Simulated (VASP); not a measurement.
# NbTc (P1) in VASP: notebook

The runs below take NbTc through single point, with PBEsol.

All numbers are computed with VASP 6.6.1; they aren't measurements. Logs are shortened: lines on timing, memory, paths and dates and some standing lists are left out, and cuts for length are marked.

## Step 1: The cell of the first run

The typed cell holds 8 atoms: a = 5.593 Å, b = 5.593 Å, c = 4.414 Å, α = 90.00°, β = 90.00°, γ = 110.54°.

## Step 2: Single point, PBEsol

INCAR reads:

```
SYSTEM = NbTc
ALGO = Normal
EDIFF = 1E-6
ENCUT = 400
GGA = PS
GGA_COMPAT = .FALSE.
ISIF = 2
ISMEAR = -1
LASPH = .TRUE.
LCHARG = .FALSE.
LREAL = .FALSE.
LWAVE = .FALSE.
NBANDS = 62
NELM = 120
PREC = Accurate
SIGMA = 0.05
```

KPOINTS reads:

```
k-points
0
G
  2 2 2
  0 0 0
```

POSCAR reads:

```
NbTc
1.0
    3.1866600000     -4.5967800000      0.0000000000
    3.1866600000      4.5967800000      0.0000000000
    0.0000000000      0.0000000000      4.4144700000
Nb Tc
4 4
Direct
   -0.0010146133     -0.0056776601      0.0162239182
   -0.0016491853      0.5049780625     -0.0220961973
    0.5114451581      0.0127497670     -0.0113148351
    0.4903037438      0.5071588032      0.0148414192
    0.2549415436      0.2412356451      0.5141647808
    0.2447796488      0.7368349571      0.4988716652
    0.7846316707      0.2731062116      0.5068504260
    0.7165154561      0.7305953120      0.4823392163
```

Potentials or basis: VASP PAW PBE potentials, release 64 (Nb_sv, Tc_pv).

Command:

```sh
$ cat potpaw_PBE.64/Nb_sv/POTCAR potpaw_PBE.64/Tc_pv/POTCAR > POTCAR
$ mpirun -np 1 vasp_std > vasp.out
```

OUTCAR:

```text
SYSTEM = NbTc
   EDIFF = 1E-6
   ENCUT = 400
   GGA = PS
   ISIF = 2
   ISMEAR = -1
   LASPH = .TRUE.
   LREAL = .FALSE.
   NELM = 120
   PREC = Accurate

 ion  position               nearest neighbor table
   1  0.999  0.994  0.016-   8 2.70   5 2.72   5 2.74   2 2.74   3 2.77   3 2.83   2 2.86   8 2.93
                             7 3.14   6 3.15   7 3.20
   2  0.998  0.505  0.978-   7 2.52   6 2.61   7 2.73   1 2.74   4 2.75   6 2.76   4 2.85   1 2.86
                             5 3.15   8 3.20   8 3.23
   3  0.511  0.013  0.989-   7 2.72   1 2.77   6 2.77   4 2.79   4 2.81   1 2.83   6 2.84   7 2.85
                             5 3.06   8 3.13   8 3.17   5 3.22
   4  0.490  0.507  0.015-   8 2.51   5 2.73   5 2.73   2 2.75   8 2.75   3 2.79   3 2.81   2 2.85
                             6 3.06   6 3.16
   5  0.255  0.241  0.514-   7 2.70   1 2.72   4 2.73   4 2.73   1 2.74   6 2.79   6 2.80   7 2.91
                             8 3.04   3 3.06   2 3.15   3 3.22   8 3.35
   6  0.245  0.737  0.499-   2 2.61   8 2.65   2 2.76   3 2.77   5 2.79   5 2.80   3 2.84   8 2.94
                             7 2.94   4 3.06   1 3.15   4 3.16
   7  0.785  0.273  0.507-   2 2.52   5 2.70   8 2.72   3 2.72   2 2.73   3 2.85   5 2.91   8 2.92
                             6 2.94   1 3.14   1 3.20
   8  0.717  0.731  0.482-   4 2.51   6 2.65   1 2.70   7 2.72   4 2.75   7 2.92   1 2.93   6 2.94
                             5 3.04   3 3.13   3 3.17   2 3.20   2 3.23   5 3.35

  LATTYP: Found a base centered orthorhombic cell.
 ALAT       =     6.3733200000
 B/A-ratio  =     1.4425072019
 C/A-ratio  =     0.6926484156

  Lattice vectors:

 A1 = (   3.1866600000,  -4.5967800000,   0.0000000000)
 A2 = (   3.1866600000,   4.5967800000,   0.0000000000)
 A3 = (   0.0000000000,   0.0000000000,   4.4144700000)

Analysis of symmetry for initial positions (statically):
=====================================================================
 Subroutine PRICEL returns:
 Original cell was already a primitive cell.

 Routine SETGRP: Setting up the symmetry group for a
 base centered orthorhombic supercell.

 Subroutine GETGRP returns: Found  1 space group operations
 (whereof  1 operations were pure point group operations)
 out of a pool of  8 trial point group operations.

The static configuration has the point symmetry C_1 .

Analysis of symmetry for dynamics (positions and initial velocities):
=====================================================================
 Subroutine PRICEL returns:
 Original cell was already a primitive cell.

 Routine SETGRP: Setting up the symmetry group for a
 base centered orthorhombic supercell.

 Subroutine GETGRP returns: Found  1 space group operations
 (whereof  1 operations were pure point group operations)
 out of a pool of  8 trial point group operations.

The dynamic configuration has the point symmetry C_1 .

 Subroutine INISYM returns: Found  1 space group operations
 (whereof  1 operations are pure point group operations),
 and found     1 'primitive' translations

----------------------------------------------------------------------------------------

                                     Primitive cell

  volume of cell :     129.3296

  direct lattice vectors                    reciprocal lattice vectors
     3.186660000 -4.596780000  0.000000000     0.156904094 -0.108771792  0.000000000
     3.186660000  4.596780000  0.000000000     0.156904094  0.108771792  0.000000000
     0.000000000  0.000000000  4.414470000     0.000000000  0.000000000  0.226527760

  length of vectors
     5.593316398  5.593316398  4.414470000     0.190919348  0.190919348  0.226527760

  position of ions in fractional coordinates (direct lattice)
     0.998985387  0.994322340  0.016223918
     0.998350815  0.504978063  0.977903803
     0.511445158  0.012749767  0.988685165
     0.490303744  0.507158803  0.014841419
     0.254941544  0.241235645  0.514164781
     0.244779649  0.736834957  0.498871665
     0.784631671  0.273106212  0.506850426
     0.716515456  0.730595312  0.482339216

  ion indices of the primitive-cell ions
   primitive index   ion index
                 1           1
                 2           2
                 3           3
                 4           4
                 5           5
                 6           6
                 7           7
                 8           8

----------------------------------------------------------------------------------------

 KPOINTS: k-points

Automatic generation of k-mesh.
 Grid dimensions read from file:
 generate k-points for:    2    2    2

 Generating k-lattice:

  Cartesian coordinates                     Fractional coordinates (reciprocal lattice)
     0.078452047 -0.054385896  0.000000000     0.500000000  0.000000000  0.000000000
     0.078452047  0.054385896  0.000000000     0.000000000  0.500000000  0.000000000
     0.000000000  0.000000000  0.113263880     0.000000000  0.000000000  0.500000000

  Length of vectors
     0.095459674  0.095459674  0.113263880

  Shift w.r.t. Gamma in fractional coordinates (k-lattice)
     0.000000000  0.000000000  0.000000000

 Subroutine IBZKPT returns following result:
 ===========================================

 Found      8 irreducible k-points:

 Following reciprocal coordinates:
            Coordinates               Weight
  0.000000  0.000000  0.000000      1.000000
  0.500000  0.000000  0.000000      1.000000
  0.000000  0.500000  0.000000      1.000000
  0.500000  0.500000  0.000000      1.000000
  0.000000  0.000000  0.500000      1.000000
  0.500000  0.000000  0.500000      1.000000
  0.000000  0.500000  0.500000      1.000000
  0.500000  0.500000  0.500000      1.000000
   k-points           NKPTS =      8   k-points in BZ     NKDIM =      8   number of bands    NBANDS=     62
   number of dos      NEDOS =    301   number of ions     NIONS =      8
   total plane-waves  NPLWV =  38880
   dimension x,y,z NGX =    36 NGY =   36 NGZ =   30
   dimension x,y,z NGXF=    72 NGYF=   72 NGZF=   60
   ions per type =               4   4
   NGX,Y,Z   is equivalent  to a cutoff of  10.70, 10.70, 11.30 a.u.
   NGXF,Y,Z  is equivalent  to a cutoff of  21.40, 21.40, 22.60 a.u.
 SYSTEM =  NbTc
   PREC   = accura    normal or accurate (medium, high low for compatibility)
   ISTART =      0    job   : 0-new  1-cont  2-samecut
   ICHARG =      2    charge: 1-file 2-atom 10-const
   ISPIN  =      1    spin polarized calculation?
   LNONCOLLINEAR =      F non collinear calculations
   LSORBIT =      F    spin-orbit coupling
   LASPH  =      T    aspherical Exc in radial PAW
   ENCUT  =  400.0 eV  29.40 Ry    5.42 a.u.   9.12  9.12  7.20*2*pi/ulx,y,z
   NELM   =    120;   NELMIN=  2; NELMDL= -5     # of ELM steps
   EDIFF  = 0.1E-05   stopping-criterion for ELM
   LREAL  =      F    real-space projection
   EDIFFG = 0.1E-04   stopping-criterion for IOM
   NSW    =      0    number of steps for IOM
   IBRION =     -1    ionic relax: 0-MD 1-quasi-New 2-CG
   NFREE  =      0    steps in history (QN), initial steepest desc. (CG)
   ISIF   =      2    stress and relaxation
   ISYM   =      2    0-nonsym 1-usesym 2-fastsym
   POTIM  = 0.5000    time-step for ionic-motion
   TEBEG  =    0.0;   TEEND  =   0.0 temperature during run
   PSTRESS=    0.0 pullay stress
   NELECT =     104.0000    total number of electrons
   NUPDOWN=      -1.0000    fix difference up-down
   EMIN   =  10.00;   EMAX   =-10.00  energy-range for DOS
   EFERMI =   0.00;   METHOD = LEGACY
   ISMEAR =    -1;   SIGMA  =   0.05  broadening in eV -4-tet -1-fermi 0-gaus
   EFERMI_NEDOS =   21; number of points for ismear=-14 and -15
   IALGO  =     38    algorithm
   IMIX   =      4    mixing-type and parameters
     AMIX     =   0.40;   BMIX     =  1.00
     AMIX_MAG =   1.60;   BMIX_MAG =  1.00
  volume/ion in A,a.u.               =      16.17       109.09
  Fermi-wavevector in a.u.,A,eV,Ry     =   1.522369  2.876860 31.532964  2.317607
  Thomas-Fermi vector in A             =   2.630958
   LORBIT       =      0    0 simple, 1 ext, 2 COOP (PROOUT), +10 PAW based schemes
   GGA     = PS    functional components
   LHFCALC =     F    Hartree Fock is set to
   AEXX    =    0.0000 exact exchange contribution
   IVDW    =     0    specifies the selected vdW correction
   LEPSILON=     F    determine dielectric tensor
   LRPA    =     F    only Hartree local field effects (RPA)
 non-spin polarized calculation
  energy-cutoff  :      400.00
  volume of cell :      129.33
 maximum number of plane-waves:      2368
   NGX = 19   NGY = 19   NGZ = 15

 number of electron     103.9999995 magnetization

 Free energy of the ion-electron system (eV)
  ---------------------------------------------------
  ext. energy  EPLUGINS =         0.00000000
  ---------------------------------------------------
  free energy    TOTEN  =       -90.09501965 eV

  energy without entropy =      -90.05770513  energy(sigma->0) =      -90.07636239

 E-fermi :  11.9116     XC(G=0): -13.2118

 val. band max:       11.9062547815   @ k =   0.0000   0.0000   0.5000
 cond. band min:      12.0260669983   @ k =   0.5000   0.5000   0.0000
 fundamental gap:      0.1198122168
 Fermi energy:        11.9116317898

 k-point     1 :       0.0000    0.0000    0.0000
  band No.  band energies     occupation
      1     -42.6974      2.00000
      2     -42.5355      2.00000
      3     -42.4959      2.00000
      4     -42.3806      2.00000
      5     -27.2193      2.00000
      6     -27.1537      2.00000
[... 54 lines left out ...]
     61      14.5821      0.00000
     62      14.6043      0.00000

 k-point     2 :       0.5000    0.0000    0.0000
  band No.  band energies     occupation
      1     -42.6411      2.00000
      2     -42.5913      2.00000
      3     -42.4576      2.00000
      4     -42.4218      2.00000
      5     -27.1604      2.00000
      6     -27.0332      2.00000
[... 54 lines left out ...]
     61      14.2269      0.00000
     62      14.3880      0.00000

 k-point     3 :       0.0000    0.5000    0.0000
  band No.  band energies     occupation
      1     -42.6566      2.00000
      2     -42.5440      2.00000
      3     -42.5093      2.00000
      4     -42.4018      2.00000
      5     -27.1505      2.00000
      6     -27.1047      2.00000
[... 54 lines left out ...]
     61      14.1643      0.00000
     62      14.3159      0.00000

 k-point     4 :       0.5000    0.5000    0.0000
  band No.  band energies     occupation
      1     -42.6148      2.00000
      2     -42.5598      2.00000
      3     -42.4887      2.00000
      4     -42.4507      2.00000
      5     -27.0037      2.00000
      6     -26.9526      2.00000
[... 54 lines left out ...]
     61      13.6222      0.00000
     62      13.8038      0.00000

 k-point     5 :       0.0000    0.0000    0.5000
  band No.  band energies     occupation
      1     -42.7002      2.00000
      2     -42.5349      2.00000
      3     -42.4955      2.00000
      4     -42.3824      2.00000
      5     -27.2238      2.00000
      6     -27.1713      2.00000
[... 54 lines left out ...]
     61      14.2706      0.00000
     62      14.3366      0.00000

 k-point     6 :       0.5000    0.0000    0.5000
  band No.  band energies     occupation
      1     -42.6419      2.00000
      2     -42.5924      2.00000
      3     -42.4585      2.00000
      4     -42.4227      2.00000
      5     -27.1665      2.00000
      6     -27.0352      2.00000
[... 54 lines left out ...]
     61      14.4326      0.00000
     62      14.7701      0.00000

 k-point     7 :       0.0000    0.5000    0.5000
  band No.  band energies     occupation
      1     -42.6573      2.00000
      2     -42.5459      2.00000
      3     -42.5095      2.00000
      4     -42.4028      2.00000
      5     -27.1564      2.00000
      6     -27.1098      2.00000
[... 54 lines left out ...]
     61      14.4098      0.00000
     62      14.8060      0.00000

 k-point     8 :       0.5000    0.5000    0.5000
  band No.  band energies     occupation
      1     -42.6154      2.00000
      2     -42.5609      2.00000
      3     -42.4896      2.00000
      4     -42.4516      2.00000
      5     -27.0140      2.00000
      6     -26.9627      2.00000
[... 54 lines left out ...]
     61      13.6071      0.00000
     62      13.6871      0.00000

------------------------ aborting loop because EDIFF is reached ----------------------------------------

  FORCE on cell =-STRESS in cart. coord.  units (eV):
  Direction    XX          YY          ZZ          XY          YZ          ZX
  --------------------------------------------------------------------------------------
  -------------------------------------------------------------------------------------
  Total       -4.3668629     -5.5603292     -8.4116428     -0.4494671      0.2543070      0.7383168
  in kB      -54.0981140    -68.8831621   -104.2061595     -5.5681446      3.1504374      9.1465081
  external PRESSURE =     -75.7291452 kB  Pullay stress =       0.0000000 kB

 VOLUME and BASIS-vectors are now :
 -----------------------------------------------------------------------------
  energy-cutoff  :      400.00
  volume of cell :      129.33
      direct lattice vectors                 reciprocal lattice vectors
     3.186660000 -4.596780000  0.000000000     0.156904094 -0.108771792  0.000000000
     3.186660000  4.596780000  0.000000000     0.156904094  0.108771792  0.000000000
     0.000000000  0.000000000  4.414470000     0.000000000  0.000000000  0.226527760

 POSITION                                       TOTAL-FORCE (eV/Angst)
 -----------------------------------------------------------------------------------
      6.35199     -0.02144      0.07162         0.229857      0.210224     -0.121393
      4.79060     -2.26793      4.31693         0.241132     -0.365178      0.566745
      1.67043     -2.29239      4.36452        -0.140671     -0.049136     -0.075727
      3.17857      0.07748      0.06552        -0.378644     -1.086043     -0.321965
      1.58115     -0.06300      2.26976        -0.405591      0.297977     -1.044835
      3.12807      2.26187      2.20225         0.637237      0.809133      0.381399
      3.37065     -2.35137      2.23748        -1.449928      0.554138     -0.313094
      4.61145      0.06472      2.12927         1.266608     -0.371115      0.928870
 -----------------------------------------------------------------------------------
    total drift:                                0.000433     -0.000364      0.000160

  FREE ENERGIE OF THE ION-ELECTRON SYSTEM (eV)
  ---------------------------------------------------
  free  energy   TOTEN  =       -90.0950196535 eV

  energy  without entropy=      -90.0577051309  energy(sigma->0) =      -90.07636239
```

Run time: 86 s. Hardware: 1 thread of Intel Xeon Platinum 8259CL at 2.50GHz (Skylake/Cascade Lake), shared host; peak memory 0.19 GiB.

What came out:

```yaml
Free_energy: -90.0950 eV
Pressure: -7.6 GPa
Largest_force: 1.614 eV/Å
Band_gap_on_the_k_mesh: zero (bands 52 and 53 overlap by 1.06 eV)
```

Forces in eV/Å, atoms in the order of the input:
```
Nb   0.230  0.210 -0.121
Nb   0.241 -0.365  0.567
Nb  -0.141 -0.049 -0.076
Nb  -0.379 -1.086 -0.322
Tc  -0.406  0.298 -1.045
Tc   0.637  0.809  0.381
Tc  -1.450  0.554 -0.313
Tc   1.267 -0.371  0.929
```

Stress tensor (GPa, compression positive):
```
 -5.41  -0.56   0.91
 -0.56  -6.89   0.32
  0.91   0.32 -10.42
```

Levels at points of the mesh, in eV from the Fermi level:
| k point | band 48 | band 49 | band 50 | band 51 | band 52 | band 53 | band 54 | band 55 | band 56 | band 57 |
| --- | --- | --- | --- | --- | --- | --- | --- | --- | --- | --- |
| (0.00, 0.00, 0.00) | -1.11 | -0.96 | -0.38 | 0.24 | 0.31 | 0.82 | 0.93 | 1.24 | 1.46 | 1.64 |
| (0.50, 0.00, 0.00) | -1.37 | -1.00 | -0.94 | -0.46 | -0.09 | 0.44 | 0.49 | 0.64 | 0.97 | 1.61 |
| (0.00, 0.50, 0.00) | -1.27 | -1.01 | -0.90 | -0.24 | -0.11 | 0.34 | 0.45 | 0.97 | 1.03 | 1.60 |
| (0.50, 0.50, 0.00) | -1.57 | -0.73 | -0.47 | -0.34 | -0.19 | -0.05 | 0.11 | 0.90 | 0.98 | 1.30 |
| (0.00, 0.00, 0.50) | -0.28 | -0.18 | -0.01 | 0.48 | 0.71 | 0.91 | 1.07 | 1.18 | 1.39 | 1.51 |
| (0.50, 0.00, 0.50) | -1.63 | -1.56 | -1.26 | -0.95 | -0.63 | -0.17 | 0.34 | 0.86 | 1.08 | 1.16 |
| (0.00, 0.50, 0.50) | -1.53 | -1.39 | -1.27 | -0.86 | -0.76 | -0.18 | 0.69 | 0.92 | 1.18 | 1.29 |
| (0.50, 0.50, 0.50) | -1.03 | -0.91 | -0.83 | -0.54 | -0.40 | -0.36 | -0.31 | 0.61 | 0.64 | 1.24 |

Caveat: the k points lie up to 0.71 Å⁻¹ apart, too coarse for converged energies and pressures of a metal; the PAW data sets were made with another functional, which shifts forces and pressure a little.

## Step 3: Single point, PBEsol

INCAR reads:

```
PREC = Accurate ; ENCUT = 400
EDIFF = 1E-6 ; ISMEAR = -1
SIGMA = 0.05 ; LREAL = False
LASPH = True ; NELM = 120
ALGO = Normal ; ISIF = 2
LWAVE = False ; LCHARG = False
GGA = PS ; NBANDS = 62
GGA_COMPAT = False
```

KPOINTS reads:

```
regular mesh
0
Gamma
  2 2 2
```

POSCAR reads:

```
NbTc
1.0
    3.1866600000     -4.5967800000      0.0000000000
    3.1866600000      4.5967800000      0.0000000000
    0.0000000000      0.0000000000      4.4144700000
Nb Tc
4 4
Direct
   -0.0008760090     -0.0063635459      0.0230249611
    0.0002876134      0.5070608329     -0.0283261637
    0.5162216228      0.0179906872     -0.0172890517
    0.4877968074      0.5041948077      0.0196370119
    0.2541575776      0.2360971092      0.5127091134
    0.2424963830      0.7368876743      0.5013292649
    0.7914760245      0.2789004825      0.5079728710
    0.7086154448      0.7264011557      0.4807913521
```

Potentials or basis: VASP PAW PBE potentials, release 64 (Nb_sv, Tc_pv).

Command:

```sh
$ cat potpaw_PBE.64/Nb_sv/POTCAR potpaw_PBE.64/Tc_pv/POTCAR > POTCAR
$ mpirun -np 1 vasp_std > vasp.out
```

Wall time 83 s (1 thread of Intel Xeon Platinum 8259CL at 2.50GHz (Skylake/Cascade Lake), shared host); peak memory 0.19 GiB.

The run converged. Its results:

| Property | Result |
| --- | --- |
| Free energy | -89.9279 eV |
| Pressure | -6.6 GPa |
| Largest force | 2.131 eV/Å |
| Band gap on the k mesh | zero (bands 52 and 53 overlap by 1.03 eV) |

Forces in eV/Å, atoms in the order of the input:
```
Nb   0.275  0.248 -0.297
Nb   0.229 -0.333  0.892
Nb  -0.490 -0.210  0.033
Nb  -0.177 -0.938 -0.559
Tc  -0.268  0.462 -0.999
Tc   0.811  0.716  0.319
Tc  -2.017  0.574 -0.381
Tc   1.637 -0.518  0.991
```

Stress tensor (GPa, compression positive):
```
-3.28 -0.64  1.35
-0.64 -6.76  0.32
 1.35  0.32 -9.74
```

Levels at points of the mesh, in eV from the Fermi level:
```csv
k point,band 49,band 50,band 51,band 52,band 53,band 54,band 55,band 56
"(0.00, 0.00, 0.00)",-0.93,-0.34,0.21,0.28,0.76,0.86,1.19,1.44
"(0.50, 0.00, 0.00)",-1.02,-0.95,-0.57,-0.12,0.43,0.47,0.66,1.07
"(0.00, 0.50, 0.00)",-1.05,-0.90,-0.34,-0.14,0.38,0.45,1.04,1.06
"(0.50, 0.50, 0.00)",-0.70,-0.46,-0.40,-0.24,-0.04,0.17,0.90,1.02
"(0.00, 0.00, 0.50)",-0.24,0.01,0.53,0.72,0.86,0.98,1.19,1.41
"(0.50, 0.00, 0.50)",-1.55,-1.19,-0.98,-0.58,-0.32,0.33,0.85,1.10
"(0.00, 0.50, 0.50)",-1.36,-1.23,-0.85,-0.68,-0.27,0.63,0.89,1.18
"(0.50, 0.50, 0.50)",-0.92,-0.84,-0.56,-0.32,-0.27,-0.23,0.63,0.67
```

Caveat: the k points lie up to 0.71 Å⁻¹ apart, too coarse for converged energies and pressures of a metal; the PAW data sets were made with another functional, which shifts forces and pressure a little.

The gap in the log of VASP goes by the Fermi energy; the results here count the filled bands.